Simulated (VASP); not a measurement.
**A slab model of a single sheet of MoS2**

Aim: model a single sheet of MoS2 by a slab and find how far its highest filled level lies below the vacuum.

Program: VASP 6.6.1. Level of theory: PBE with D3(BJ), no spin polarisation; plane waves and PAW (S, Mo). Results are calculated unless marked as measured.

### 1. Starting point

The cell holds 3 atoms: 2 S and 1 Mo. Its edges and angles: a = 3.169 Å, b = 3.169 Å, c = 18.130 Å, α = 90.0°, β = 90.0°, γ = 120.0°. It derives from MoS2. 1 sheet cut from a layered arrangement of the crystal. Vacuum lies along c.

Coordinates:

```
S Mo
1.0
     3.16900    0.00000    0.00000
    -1.58450    2.74443    0.00000
     0.00000    0.00000   18.13030
S Mo
2 1
Direct
  0.66667 0.33333 0.58633
  0.66667 0.33333 0.41367
  0.33333 0.66667 0.50000
```

### 2. Surface relaxation

All atoms relax at the fixed cell.

INCAR reads:

```
SYSTEM = MoS2
PREC = Normal
ENCUT = 300
EDIFF = 1E-05
NELM = 120
ISMEAR = 0
SIGMA = 0.05
LREAL = .FALSE.
ALGO = Fast
GGA = PE
IVDW = 12
NBANDS = 15
LASPH = .TRUE.
LORBIT = 11
LWAVE = .FALSE.
LCHARG = .FALSE.
KPAR = 2
IBRION = 2
NSW = 40
ISIF = 2
EDIFFG = -0.03
POTIM = 0.4
MAXMIX = 40
IDIPOL = 3
LDIPOL = .TRUE.
DIPOL = 0.5 0.5 0.5
```

POSCAR reads:

```
MoS2
1.0
    3.1690000000      0.0000000000      0.0000000000
   -1.5845000000      2.7444345050      0.0000000000
    0.0000000000      0.0000000000     18.1302960000
S Mo
2 1
Direct
    0.6666666670      0.3333333330      0.5863277690
    0.6666666670      0.3333333330      0.4136722310
    0.3333333330      0.6666666670      0.5000000000
```

KPOINTS reads:

```
Automatic mesh
0
Gamma
9 9 1
0 0 0
```

The projector-augmented-wave data sets are S and Mo (PBE family, release 64).

Started as:

```
mpirun -np 2 vasp_std
```

Output:

```text
[banner, memory and clock lines left out]
running    2 mpi-ranks, on    1 nodes
 distrk:  each k-point on    1 cores,    2 groups
 distr:  one band on    1 cores,    1 groups

 POSCAR found type information on POSCAR S Mo
 POSCAR found :  2 types and       3 ions
 LDA part: xc-table for (Slater+PW92), standard interpolation
 POSCAR, INCAR and KPOINTS ok, starting setup
 FFT: planning ... GRIDC
 FFT: planning ... GRID_SOFT
 FFT: planning ... GRID
 WAVECAR not read
 entering main loop
       N       E                     dE             d eps       ncg     rms          rms(c)
DAV:   1     0.101139347100E+03    0.10114E+03   -0.49821E+03   360   0.589E+02
DAV:   2    -0.134781807186E+02   -0.11462E+03   -0.10940E+03   574   0.158E+02
DAV:   3    -0.231814584049E+02   -0.97033E+01   -0.95859E+01   473   0.553E+01
DAV:   4    -0.233522058715E+02   -0.17075E+00   -0.17055E+00   458   0.877E+00
DAV:   5    -0.233571577353E+02   -0.49519E-02   -0.49515E-02   524   0.139E+00    0.263E+01
RMM:   6    -0.221547502430E+02    0.12024E+01   -0.43640E+00   360   0.109E+01    0.901E+00
RMM:   7    -0.219222224576E+02    0.23253E+00   -0.11192E+00   360   0.626E+00    0.730E+00
RMM:   8    -0.217948050071E+02    0.12742E+00   -0.62069E-01   360   0.454E+00    0.140E+00
RMM:   9    -0.217845512187E+02    0.10254E-01   -0.69174E-02   360   0.210E+00    0.497E-01
RMM:  10    -0.217845863013E+02   -0.35083E-04   -0.13556E-02   362   0.731E-01    0.182E-01
RMM:  11    -0.217845238916E+02    0.62410E-04   -0.19749E-03   367   0.320E-01    0.803E-02
RMM:  12    -0.217845588696E+02   -0.34978E-04   -0.88783E-04   369   0.169E-01    0.242E-02
RMM:  13    -0.217846750610E+02   -0.11619E-03   -0.22653E-04   362   0.913E-02    0.326E-02
RMM:  14    -0.217847674676E+02   -0.92407E-04   -0.10899E-04   344   0.540E-02    0.118E-02
RMM:  15    -0.217847993886E+02   -0.31921E-04   -0.34993E-05   285   0.326E-02    0.768E-03
RMM:  16    -0.217848240442E+02   -0.24656E-04   -0.40839E-05   304   0.286E-02    0.544E-03
RMM:  17    -0.217848552733E+02   -0.31229E-04   -0.60761E-06   244   0.162E-02    0.390E-03
RMM:  18    -0.217848926241E+02   -0.37351E-04   -0.54389E-06   243   0.105E-02    0.391E-03
RMM:  19    -0.217848927349E+02   -0.11081E-06   -0.11718E-06   216   0.670E-03
   1 F= -.22735124E+02 E0= -.22735124E+02  d E =-.227351E+02
 curvature:   0.00 expect dE= 0.000E+00 dE for cont linesearch  0.000E+00
 trial: gam= 0.00000 g(F)=  0.112E-03 g(S)=  0.000E+00 ort = 0.000E+00 (trialstep = 0.100E+01)
 search vector abs. value=  0.112E-03
 bond charge predicted
       N       E                     dE             d eps       ncg     rms          rms(c)
DAV:   1    -0.217846533793E+02    0.23924E-03   -0.45341E-03   458   0.365E-01    0.643E-02
RMM:   2    -0.217846574619E+02   -0.40826E-05   -0.17015E-04   360   0.900E-02    0.324E-02
RMM:   3    -0.217846688643E+02   -0.11402E-04   -0.64592E-05   343   0.496E-02    0.120E-02
RMM:   4    -0.217846717608E+02   -0.28965E-05   -0.38895E-05   305   0.326E-02
   2 F= -.22735207E+02 E0= -.22735207E+02  d E =-.829731E-04
 trial-energy change:   -0.000083  1 .order   -0.000057   -0.000112   -0.000001
 step:   1.0112(harm=  1.0112)  dis= 0.00149  next Energy=   -22.735181 (dE=-0.568E-04)
 reached required accuracy - stopping structural energy minimisation
```

Wall time 5.8 s (2 MPI ranks of AMD EPYC 9R45, shared host); peak memory 0.26 GiB; 10 s of CPU time.

The logs omit lines about the potential files and the build; timing stands in the text.

Parts of OUTCAR (step 2):

```text
ion  position               nearest neighbor table
   1  0.667  0.333  0.586-   3 2.41   3 2.41   3 2.41
   2  0.667  0.333  0.414-   3 2.41   3 2.41   3 2.41
   3  0.333  0.667  0.500-   1 2.41   2 2.41   1 2.41   2 2.41   1 2.41   2 2.41

  LATTYP: Found a hexagonal cell.
 ALAT       =     3.1690000000
 C/A-ratio  =     5.7211410540

 Subroutine GETGRP returns: Found 12 space group operations
 (whereof 12 operations were pure point group operations)

The static configuration has the point symmetry D_3h.

 Found     12 irreducible k-points:

   k-points           NKPTS =     12   k-points in BZ     NKDIM =     12   number of bands    NBANDS=     15

   dimension x,y,z NGX =    14 NGY =   14 NGZ =   80
   dimension x,y,z NGXF=    28 NGYF=   28 NGZF=  160

   ENCUT  =  300.0 eV  22.05 Ry    4.70 a.u.   4.48  4.48 25.60*2*pi/ulx,y,z

   NELECT =      18.0000    total number of electrons

 k-points in reciprocal lattice and weights: Automatic mesh
   0.00000000  0.00000000  0.00000000       0.012
   0.11111111 -0.00000000  0.00000000       0.074
   0.22222222 -0.00000000  0.00000000       0.074
   0.33333333  0.00000000  0.00000000       0.074
   0.44444444 -0.00000000  0.00000000       0.074
   0.11111111  0.11111111  0.00000000       0.074
   0.22222222  0.11111111  0.00000000       0.148
   0.33333333  0.11111111  0.00000000       0.148
   0.44444444  0.11111111  0.00000000       0.074
   0.22222222  0.22222222  0.00000000       0.074
   0.33333333  0.22222222  0.00000000       0.148
   0.33333333  0.33333333  0.00000000       0.025

 Edisp (eV)   -0.95023

 dipolmoment           0.000000      0.000000     -0.000000 electrons x Angstroem

 average (electrostatic) potential at core
       1 -93.4575       2 -93.4575       3 -45.5770

 E-fermi :  -1.9302

 k-point     1 :       0.0000    0.0000    0.0000
  band No.  band energies     occupation
    ...
      5      -4.7598      2.00000
      6      -3.9468      2.00000
      7      -3.6316      2.00000
      8      -3.6316      2.00000
      9      -2.2168      2.00000
     10       0.6608      0.00000
     11       0.6609      0.00000
     12       0.8864      0.00000
     13       0.8864      0.00000
     14       3.2116      0.00000
    ...

 k-point     2 :       0.1111   -0.0000    0.0000
  band No.  band energies     occupation
    ...
      5      -4.6340      2.00000
      6      -4.5671      2.00000
      7      -3.9116      2.00000
      8      -3.2429      2.00000
      9      -2.3132      2.00000
     10       0.4362      0.00000
     11       0.4602      0.00000
     12       0.6886      0.00000
     13       0.9569      0.00000
     14       3.5025      0.00000
    ...

 k-point     3 :       0.2222   -0.0000    0.0000
  band No.  band energies     occupation
    ...
      5      -5.5164      2.00000
      6      -4.4837      2.00000
      7      -4.0636      2.00000
      8      -3.3856      2.00000
      9      -2.7634      2.00000
     10       0.0121      0.00000
     11       0.3045      0.00000
     12       0.6301      0.00000
     13       1.5209      0.00000
     14       4.1888      0.00000
    ...

 Edisp (eV)   -0.95054

  Total      -0.66520    -0.66520    -0.22518     0.00000     0.00000    -0.00000
  in kB      -6.75897    -6.75897    -2.28801     0.00000     0.00000    -0.00000
  external pressure =       -5.27 kB  Pullay stress =        0.00 kB

  energy-cutoff  :      300.00
  volume of cell :      157.68
      direct lattice vectors                 reciprocal lattice vectors
     3.169000000  0.000000000  0.000000000     0.315556958  0.182186895  0.000000000
    -1.584500000  2.744434505  0.000000000     0.000000000  0.364373789  0.000000000
     0.000000000  0.000000000 18.130296000     0.000000000  0.000000000  0.055156298

 POSITION                                       TOTAL-FORCE (eV/Angst)
 -----------------------------------------------------------------------------------
      1.58450      0.91481     10.62882         0.000000      0.000000     -0.000422
      1.58450      0.91481      7.50147        -0.000000      0.000000      0.000422
     -0.00000      1.82962      9.06515         0.000000     -0.000000      0.000000
 -----------------------------------------------------------------------------------
    total drift:                               -0.000005      0.000003      0.000000

  FREE ENERGIE OF THE ION-ELECTRON SYSTEM (eV)
  ---------------------------------------------------
  free  energy   TOTEN  =       -22.7352071422 eV

  energy  without entropy=      -22.7352071422  energy(sigma->0) =      -22.73520714

 reached required accuracy - stopping structural energy minimisation

 vacuum level on the upper side and lower side of the slab         3.733         3.733

 total charge
# of ion       s       p       d       tot
------------------------------------------
    1        1.364   2.340   0.000   3.704
    2        1.364   2.340   0.000   3.704
    3        0.420   0.608   4.448   5.475
--------------------------------------------------
tot          3.148   5.287   4.448  12.883

[... 3 further parts left out ...]
```

CONTCAR:

```
MoS2
   1.00000000000000
     3.1690000000000000    0.0000000000000000    0.0000000000000000
    -1.5845000000000000    2.7444345050000001    0.0000000000000000
     0.0000000000000000    0.0000000000000000   18.1302960000000013
  S               Mo
     2     1
Direct
     0.6666666670000012    0.3333333329999988    0.5862465663438052
     0.6666666670000012    0.3333333329999988    0.4137534336561947
     0.3333333329999988    0.6666666670000012    0.5000000000000000
```

This run has no spin polarisation, although Mo can carry a moment. The gap is read on the k-mesh alone, so it is an upper bound where the band edges lie off the mesh. The data set Mo keeps the semicore shell frozen, which is cheaper and a little less accurate. The run keeps the 12 symmetry operations of its start, so it cannot find a distortion of lower symmetry.

Hardly anything moved in the relaxation; the energy changed by under 0.2 meV an atom.

This step gave:

| Quantity | Value |
| --- | --- |
| electronic cycles | 23 |
| electrons | 18 |
| free energy (TOTEN) | -22.74 eV |
| Fermi energy | -1.930 eV |
| metallic | no |
| dipole moment | 0, 0, 0 e·Å |
| gap on the k-mesh | 1.719 eV |
| least direct gap on the k-mesh | 1.719 eV |

The run ended after 2 ionic steps, 0.000 eV below its first step, once the forces on the free atoms met EDIFFG = -0.03.

(Part 1 of 2 ends here.)

[Lines on the potential files, build, host, timing and source positions are cut from VASP's logs without a mark.]

[Logs are printed without paths, hosts, clocks, repeated set-up lines and the standing remarks that a program may print on its own settings, such as how far it seeks lower states.]

[Hosts, paths, dates, database ids (printed as entryN), source tags and the programs' standing remarks are cut or masked in the printed files.]

[Runs that stopped without an error message from VASP are left out.]

[In band tables of VASP the shares of atoms and orbitals are scaled to a sum of 1 inside the atoms' spheres.]
